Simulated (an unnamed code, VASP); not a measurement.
# BeS: VASP beside the unnamed code

Wanted: the spread between two codes on one cell, functional and k mesh. The cell is taken from a series of runs on this material, whose earlier steps may have relaxed, scaled, displaced or heated it; both programs get it as it stands.

Calculated with the unnamed code; plane waves, with VASP 6.6.1 beside it; PBE.

### 1. Set-up

Symmetry: F-43m, No. 216, cubic system. The conventional cell has a = 4.876 Å, b = 4.876 Å, c = 4.876 Å, α = 90.00°, β = 90.00°, γ = 90.00°. Nearest to Be lie 4 S at 2.11 Å. Nearest to S lie 4 Be at 2.11 Å. Farther neighbours and most contacts between anions are not listed.

As a file:

```
Be S
1.0
     0.00000    2.43792    2.43792
     2.43792    0.00000    2.43792
     2.43792    2.43792    0.00000
Be S
1 1
Cartesian
  0.0000 0.0000 0.0000
  1.2190 1.2190 1.2190
```

### 2. VASP: relaxation of cell and atoms, PBE

The relaxed volume is the usual yardstick between codes: in a stiff, nearly cubic crystal its relative difference is about their pressure difference at one cell divided by the bulk modulus.

Lines of VASP's logs that name or quote its potential files are left out.

File INCAR:

```
SYSTEM = BeS
PREC = Accurate
ENCUT = 600
EDIFF = 1E-07
NELM = 120
ISMEAR = 0
SIGMA = 0.01
LREAL = .FALSE.
ALGO = Normal
GGA = PE
NBANDS = 10
LORBIT = 11
LWAVE = .FALSE.
LCHARG = .FALSE.
ISIF = 3
IBRION = 2
NSW = 80
EDIFFG = -0.005
LASPH = .TRUE.
GGA_COMPAT = .FALSE.
NELMIN = 4
EFERMI = MIDGAP
```

File POSCAR:

```
BeS
1.0
    0.0000000000      2.4379190000      2.4379190000
    2.4379190000      0.0000000000      2.4379190000
    2.4379190000      2.4379190000      0.0000000000
Be S
1 1
Direct
    0.0000000000      0.0000000000      0.0000000000
    0.2499998975      0.2499998975      0.2499998975
```

File KPOINTS:

```
Automatic mesh
0
Gamma
8 8 8
0 0 0
```

The projector-augmented-wave data sets are Be and S (PBE family, release 64).

Run with:

```
$ mpirun -np 1 vasp_std
```

Numbers of over 12 decimals in the logs are rounded to 6 here.

The log of the run:

```text
[banner, memory and clock lines left out]
running    1 mpi-ranks, on    1 nodes
 distrk:  each k-point on    1 cores,    1 groups
 distr:  one band on    1 cores,    1 groups

 POSCAR found type information on POSCAR BeS
 POSCAR found :  2 types and       2 ions
 LDA part: xc-table for (Slater+PW92), standard interpolation
 POSCAR, INCAR and KPOINTS ok, starting setup
 FFT: planning ... GRIDC
 FFT: planning ... GRID_SOFT
 FFT: planning ... GRID
 WAVECAR not read
 entering main loop
       N       E                     dE             d eps       ncg     rms          rms(c)
DAV:   1     0.230749007936E+02    0.23075E+02   -0.41606E+03   580   0.763E+02
DAV:   2    -0.887714935515E+01   -0.31952E+02   -0.30360E+02   800   0.124E+02
DAV:   3    -0.101722521511E+02   -0.12951E+01   -0.12929E+01   738   0.264E+01
DAV:   4    -0.101803023603E+02   -0.80502E-02   -0.80482E-02   782   0.239E+00
DAV:   5    -0.101803546300E+02   -0.52270E-04   -0.52269E-04   730   0.168E-01    0.553E+00
DAV:   6    -0.100502788702E+02    0.13008E+00   -0.12585E-01   650   0.179E+00    0.378E+00
DAV:   7    -0.100121570553E+02    0.38122E-01   -0.11616E-01   706   0.192E+00    0.101E+00
DAV:   8    -0.100133988587E+02   -0.12418E-02   -0.66400E-03   784   0.440E-01    0.140E-01
DAV:   9    -0.100134973647E+02   -0.98506E-04   -0.50782E-04   742   0.152E-01    0.270E-02
DAV:  10    -0.100135416585E+02   -0.44294E-04   -0.81044E-05   710   0.544E-02    0.101E-02
DAV:  11    -0.100135464870E+02   -0.48286E-05   -0.17087E-05   692   0.229E-02    0.841E-03
DAV:  12    -0.100135467590E+02   -0.27194E-06   -0.42636E-07   706   0.485E-03    0.286E-03
DAV:  13    -0.100135469278E+02   -0.16884E-06   -0.14800E-07   646   0.215E-03    0.319E-03
DAV:  14    -0.100135468649E+02    0.62934E-07   -0.16442E-08   350   0.651E-04
   1 F= -.10013547E+02 E0= -.10013547E+02  d E =-.100135E+02
 curvature:   0.00 expect dE= 0.000E+00 dE for cont linesearch  0.000E+00
 trial: gam= 0.00000 g(F)=  0.269E-40 g(S)=  0.726E-05 ort = 0.000E+00 (trialstep = 0.100E+01)
 search vector abs. value=  0.726E-05
 bond charge predicted
       N       E                     dE             d eps       ncg     rms          rms(c)
DAV:   1    -0.100135637182E+02   -0.16790E-04   -0.27503E-04   610   0.935E-02    0.299E-02
DAV:   2    -0.100135517515E+02    0.11967E-04   -0.30978E-05   660   0.280E-02    0.111E-02
DAV:   3    -0.100135500376E+02    0.17139E-05   -0.77254E-06   696   0.140E-02    0.676E-03
DAV:   4    -0.100135498243E+02    0.21335E-06   -0.10131E-07   418   0.229E-03    0.535E-03
DAV:   5    -0.100135492692E+02    0.55509E-06   -0.95816E-08   314   0.193E-03    0.723E-04
DAV:   6    -0.100135492952E+02   -0.25984E-07   -0.64807E-09   306   0.800E-04
   2 F= -.10013549E+02 E0= -.10013549E+02  d E =-.243028E-05
 trial-energy change:   -0.000002  1 .order   -0.000003   -0.000007    0.000001
 step:   0.7777(harm=  0.8363)  dis= 0.00000  next Energy=   -10.013549 (dE=-0.259E-05)
 reached required accuracy - stopping structural energy minimisation
```

Hardware: 1 MPI rank of Intel Xeon Platinum 8488C (Sapphire Rapids), shared host.

Parts of OUTCAR (step 2):

```text
ion  position               nearest neighbor table
   1  0.000  0.000  0.000-   2 2.11   2 2.11   2 2.11   2 2.11
   2  0.250  0.250  0.250-   1 2.11   1 2.11   1 2.11   1 2.11

  LATTYP: Found a face centered cubic cell.
 ALAT       =     4.8758380000

 Subroutine GETGRP returns: Found 24 space group operations
 (whereof 24 operations were pure point group operations)

The static configuration has the point symmetry T_d .

 Found     29 irreducible k-points:

   k-points           NKPTS =     29   k-points in BZ     NKDIM =     29   number of bands    NBANDS=     10

   dimension x,y,z NGX =    28 NGY =   28 NGZ =   28
   dimension x,y,z NGXF=    56 NGYF=   56 NGZF=   56

   ENCUT  =  600.0 eV  44.10 Ry    6.64 a.u.   6.89  6.89  6.89*2*pi/ulx,y,z

   NELECT =       8.0000    total number of electrons

 k-points in reciprocal lattice and weights: Automatic mesh
   0.00000000  0.00000000  0.00000000       0.002
   0.12500000  0.00000000  0.00000000       0.016
   0.25000000  0.00000000  0.00000000       0.016
   0.37500000  0.00000000  0.00000000       0.016
   0.50000000  0.00000000  0.00000000       0.008
   0.12500000  0.12500000  0.00000000       0.012
   0.25000000  0.12500000  0.00000000       0.047
   0.37500000  0.12500000  0.00000000       0.047
   0.50000000  0.12500000  0.00000000       0.047
[...]
-0.37500000  0.50000000  0.12500000       0.023
  -0.25000000  0.50000000  0.25000000       0.012

 average (electrostatic) potential at core
       1 -34.6254       2 -86.3240

 E-fermi :   5.5776

 k-point     1 :       0.0000    0.0000    0.0000
  band No.  band energies     occupation
      1      -9.5778      2.00000
      2       4.0037      2.00000
      3       4.0037      2.00000
      4       4.0037      2.00000
      5       9.6797      0.00000
      6       9.6797      0.00000
      7       9.6797      0.00000
      8       9.7495      0.00000
      9      16.7844      0.00000
    ...

 k-point     2 :       0.1250    0.0000    0.0000
  band No.  band energies     occupation
      1      -9.4044      2.00000
      2       2.8219      2.00000
      3       3.8097      2.00000
      4       3.8098      2.00000
      5       9.5706      0.00000
      6      10.0284      0.00000
      7      10.0284      0.00000
      8      11.0545      0.00000
      9      16.1050      0.00000
    ...

 k-point     3 :       0.2500    0.0000    0.0000
  band No.  band energies     occupation
      1      -8.9277      2.00000
      2       0.7539      2.00000
      3       3.4214      2.00000
      4       3.4214      2.00000
      5       9.5098      0.00000
      6      10.5663      0.00000
      7      10.5663      0.00000
      8      13.1512      0.00000
      9      15.8661      0.00000
    ...

  Total       -0.0019612     -0.0019612     -0.0019612     -0.0000000     -0.0000000      0.0000000
  in kB       -0.1083478     -0.1083478     -0.1083478     -0.0000000     -0.0000000      0.0000000
  external PRESSURE =      -0.1083478 kB  Pullay stress =       0.0000000 kB

  energy-cutoff  :      600.00
  volume of cell :       29.00
      direct lattice vectors                 reciprocal lattice vectors
     0.000000000  2.438508170  2.438508170    -0.205043397  0.205043397  0.205043397
     2.438508170 -0.000000000  2.438508170     0.205043397 -0.205043397  0.205043397
     2.438508170  2.438508170 -0.000000000     0.205043397  0.205043397 -0.205043397

 POSITION                                       TOTAL-FORCE (eV/Angst)
 -----------------------------------------------------------------------------------
      0.00000      0.00000      0.00000         0.000000      0.000000      0.000000
      1.21925      1.21925      1.21925        -0.000000     -0.000000     -0.000000
 -----------------------------------------------------------------------------------
    total drift:                                0.000271      0.000271      0.000271

  FREE ENERGIE OF THE ION-ELECTRON SYSTEM (eV)
  ---------------------------------------------------
  free  energy   TOTEN  =       -10.0135492952 eV

  energy  without entropy=      -10.0135492952  energy(sigma->0) =      -10.01354930

 reached required accuracy - stopping structural energy minimisation

 total charge
# of ion       s       p       d       tot
------------------------------------------
    1        0.383   0.637   0.000   1.020
    2        1.305   2.523   0.000   3.828
--------------------------------------------------
tot          1.688   3.160   0.000   4.849

[... 3 further parts left out ...]
```

### 3. The unnamed code: relaxation of cell and atoms, PBE

The unnamed code runs on its default PAW (the set named soft_2) files.

The same cell, functional and mesh now go to the unnamed code, which takes its cutoff from its data sets.

File input.yaml:

```yaml
crystal:
  lattice:
    - [0.0, 2.4379189254, 2.4379189254]
    - [2.4379189254, 0.0, 2.4379189254]
    - [2.4379189254, 2.4379189254, 0.0]
  atoms:
    - { symbol: Be, position: [0.0, 0.0, 0.0] }
    - { symbol: S, position: [0.25, 0.25, 0.25] }
kpoints:
  mp_grid: { grid: [8, 8, 8] }
hamiltonian:
  xc: pbe
scf:
  occupations: { method: fixed }
output:
  forces: true
  stress: true
  eigenvalues: true
relax:
  adjacent_minimum: "off"
  f_tol: 0.001
  max_steps: 60
  cell: { stress_tol: 0.01 }
```

Run with:

```
$ dft run input.yaml --threads 4 --pin off --max-ram 16384MiB --backend cpu --events-out ev --progress --plain --runs-dir out
```

The log of the run:

```text
Engine: dft, aarch64-unknown-linux-gnu
Pseudopotentials: kind: paw
Pseudopotential: Be, paw, valence charge 2, recommended cutoff 420 eV (normal), Be.paw
Pseudopotential: S, paw, valence charge 6, recommended cutoff 420 eV (normal), S.paw
Functional definition: PBE
  parameter kappa = 0.804
  parameter beta = 0.066725
  exchange = pbe_x(kappa = kappa, mu = beta*pi^2/3)
  correlation = pbe_c(beta = beta)
Crystal: 2 atoms, lattice volume = 28.979 Å³
Basis set: ecut = 420 eV, 537 PW (Γ), exchange–correlation on 48×48×48 points (8 copies of the dense FFT grid, shifted against one another)
Bands: 8, of which v1, the nominal top of the filled ones, is band 4 counted from 1 (3 counted from 0)
Symmetry: 24 space group operations
Space group: F-43m (ITA 216), of the structure as read, at distance tolerance 3.1e-5 Å
k-points: 29 of 512 (time reversal used)
Non-local potential: Be, projectors of the file, l = 0: 2, l = 1: 2, l = 2: 1
Non-local potential: S, projectors of the file, l = 0: 2, l = 1: 2, l = 2: 2
PAW form: soft (Blöchl's): semilocal exchange-correlation on the pseudo side does not see the compensation charge
PAW one-centre angular grid: Be, 110 points (default); XC on 64 Gauss nodes
PAW one-centre angular grid: S, 110 points (default); XC on 64 Gauss nodes
Initial density: superposition of atomic densities (neutral atoms: chi_scale 0, normalization atom), corrected by the library's trained network
Initial wavefunctions: pseudopotential atomic-orbital guess
Functional: x = pbe(κ = 0.804, μ = 0.219515), c = pbe(β = 0.066725)
SCF iter   1: F=—  HF=-996.965818 eV  |F-HF|=—  |Δ(HF+E_count)|=         —  Δρ=6.86e-4  dr2=1.22e-4  ethr=1.77e-3  ⟨swp⟩=4.6  Hψ=1673  notcnv=0  defer=43
preconditioner: auto → none  [insulator: Δε(μ)=3.144 eV  Ē_g=12.698 eV  n_scr=0 (ndim 8)  ℏωp=19.5 eV  f_vac=0.000  ε∞_Penn≈3.4]
SCF iter   2: F=—  HF=-996.965396 eV  |F-HF|=—  |Δ(HF+E_count)|=   4.23e-4  Δρ=4.84e-4  dr2=6.72e-5  ethr=1.52e-6  ⟨swp⟩=2.2  Hψ=638  notcnv=0  defer=51
SCF iter   3: F=—  HF=-996.965426 eV  |F-HF|=—  |Δ(HF+E_count)|=   3.02e-5  Δρ=1.76e-4  dr2=3.79e-6  ethr=8.40e-7  ⟨swp⟩=2.2  Hψ=341  notcnv=0  defer=43
SCF iter   4: F=—  HF=-996.965459 eV  |F-HF|=—  |Δ(HF+E_count)|=   3.30e-5  Δρ=5.62e-5  dr2=8.15e-7  ethr=4.74e-8  ⟨swp⟩=2.0  Hψ=351  notcnv=0  defer=47
iter 5 did not close the SCF: its close was put off for the readings that it lacked (scf_convergence_deferred on its scf_iter line)
SCF iter   5: F=-996.965461 eV  HF=-996.965461 eV  |F-HF|=1.40e-8  |Δ(HF+E_count)|=   2.23e-6  Δρ=1.13e-5  dr2=4.33e-8  ethr=1.02e-8  ⟨swp⟩=2.5  Hψ=343  notcnv=0  defer=53
SCF iter   6: F=-996.965461 eV  HF=-996.965461 eV  |F-HF|=3.26e-10  |Δ(HF+E_count)|=   3.44e-9  Δρ=1.29e-6  dr2=5.63e-10  ethr=5.41e-10  ⟨swp⟩=5.0  Hψ=1396  notcnv=0
SCF 1 converged in 6 iterations: F = -996.965461 eV  dr2 = 5.63e-10
  greatest PAW one-centre occupation: 0.848 electrons in one spin orbital (limit 2), on the S atom at site 1 (counted from 0), in its partial waves of l = 0
relax step   1: F+E_penalty+E_count = -996.96546124 eV  Δ(F+E_penalty+E_count) = +0.000e0 eV  max|allowed force component| = 1.579e-16 eV/Å  Δτ_max = 0.0000 Å  P = +0.017 GPa  Ω = 28.979 Å³  (6 SCF iters, dr2 threshold 1.00e-7 eV, accepted)
[...]
relax step   2: F+E_penalty+E_count = -996.96546126 eV  Δ(F+E_penalty+E_count) = -2.564e-8 eV  max|allowed force component| = 4.048e-17 eV/Å  Δτ_max = 0.0000 Å  P = +0.007 GPa  Ω = 28.982 Å³  energy of the carried Pulay correction = -2.083e-7 eV  (3 SCF iters, dr2 threshold 7.28e-10 eV, accepted)
[...]
relax step   3: F+E_penalty+E_count = -996.96546126 eV  Δ(F+E_penalty+E_count) = -3.865e-11 eV  max|allowed force component| = 6.361e-18 eV/Å  Δτ_max = 0.0000 Å  P = +0.007 GPa  Ω = 28.982 Å³  stress off target by 7.02e-3 GPa  SCF on the basis re-selected at this cell (its energy is not comparable with the rows above)  (4 SCF iters)
basis re-selected at this cell: Δ(F+E_penalty+E_count) = -3.865e-11 eV, ΔP = -0.000 GPa vs the last step (what re-selecting the basis moved, of the pressure what is left beyond the Pulay correction that the steps carried, after the strain that the cell walked since its last selection, with what the two solves' SCF thresholds leave and, on support functions, any second-order correction that the steps lacked; it is no  [...]
SCF converged after 4 iterations
Free energy (F): -996.965461 eV
Harris-Foulkes:  -996.965461 eV  (|F-HF|=2.27e-13)
Internal energy: -996.965461 eV  (E = F + TS)
E sigma→0 (E₀):  -996.965461 eV
Fermi energy:    5.156696 eV
--- Per-component energies (eV) ---
  E_band       = 0.472507
  E_kinetic    = 127.852834
  E_local      = -117.444291  (includes V_loc(G=0)·N_el)
  E_nonlocal   = 32.721907
  E_hartree    = 36.173404
  E_xc         = -117.135585
  E_vxc        = -108.605457  (∫ρ·V_xc dr)
  E_paw        = -659.918166  (= ΣΔE_a)
  E_vpaw       = -6.399303  (= ΣTr[D̂ρ^β])
  E_aug_tail   = 0.000001  (compensation charges beyond the density's cutoff)
  E_ewald      = -299.215565
  E_smearing   = -0.000000  (= −TS)
  E_closure    = 0.000000  (closes the sum)
  Σ components = -996.965461   (vs F -996.965461, Δ=0.00e0)
--- Forces (eV/Å), atoms counted from 1 ---
  atom   1  Be     0.00000000    -0.00000000     0.00000000
  atom   2  S     -0.00000000    -0.00000000    -0.00000000
  max |Σ_I F_I| component: 2.08e-17 eV/Å
--- Stress (GPa, compression-positive) ---
        0.007017      -0.000000      -0.000000
       -0.000000       0.007017       0.000000
       -0.000000       0.000000       0.007017
  P = ⅓ Tr σ = 0.0070 GPa (0.070 kbar)
--- Band table (eV; the first three rows and the last of 29) ---
  k-point 0: bands = ["-8.4281", "5.1567", "5.1567", "5.1567", "10.8149", "10.8149", "10.8149", "10.9089"]
  k-point 1: bands = ["-8.2546", "3.9748", "4.9626", "4.9626", "10.7136", "11.1625", "11.1625", "12.2043"]
  k-point 2: bands = ["-7.7777", "1.9059", "4.5740", "4.5740", "10.6525", "11.6980", "11.6980", "14.2993"]
  k-point 28: bands = ["-6.2828", "0.9648", "1.3736", "1.8880", "11.6029", "13.2229", "13.5254", "13.8908"]
--- Relaxed structure (2 steps of the walk, 2 accepted, 1 SCFs on fresh bases) ---
  F+E_penalty+E_count = -996.96546126 eV   max|allowed force component| = 6.361e-18 eV/Å   (the final SCF, on the basis selected at the relaxed cell)
  cell:  # Å, volume = 28.9824 Å³
    - [0, 2.438006, 2.438006]
    - [2.438006, 0, 2.438006]
    - [2.438006, 2.438006, 0]
  atoms:
    - { symbol: Be, position: [0, 0, 0] }
    - { symbol: S, position: [0.25, 0.25, 0.25] }
```

It took 0.76 s on 4 threads of Arm Neoverse V2, shared host; peak memory 0.28 GiB.

In the SCF lines HF is the Harris–Foulkes energy and dr2 the Hartree energy of the density residual, in eV; the loop may stop once dr2 is under the threshold and the program's other checks hold. Hψ counts applications of the Hamiltonian.

### 4. Comparison

Known differences besides the potentials themselves: fixed occupations in the unnamed code, narrow Gaussian smearing in VASP; the cutoff is 420 eV in the unnamed code and 600 eV in VASP; the unnamed code adds a Pulay correction to the stress that steers its cell, VASP none. Total energies have different zeros and are not compared.

The two programs side by side:

```
                                         quantity  unnamed  VASP  difference
                                      volume (Å³)   28.98  29.00     -0.06 %
edge a after relaxation, in the typed setting (Å)   3.448  3.449     -0.02 %
```

### 5. Outcome

| Quantity | Value |
| --- | --- |
| difference in volume (relaxation of cell and atoms, PBE) | -0.062 % |

The difference in volume is -0.062 % (relaxation of cell and atoms, PBE), within the 1.2 % picked in this series as the mark of a large difference, as far as the stopping tolerances let one tell. 1 further pair of this series is not shown here. How closely two codes agree says nothing of how well the functional describes the real material.

[Lines on the potential files, build, host, timing and source positions are cut from VASP's logs without a mark.]

[Logs are printed without paths, hosts, clocks, repeated set-up lines and the standing remarks that a program may print on its own settings, such as how far it seeks lower states.]

[Hosts, paths, dates, database ids (printed as entryN), source tags and the programs' standing remarks are cut or masked in the printed files.]

[VASP runs that did not converge can be left out without a line of their own.]
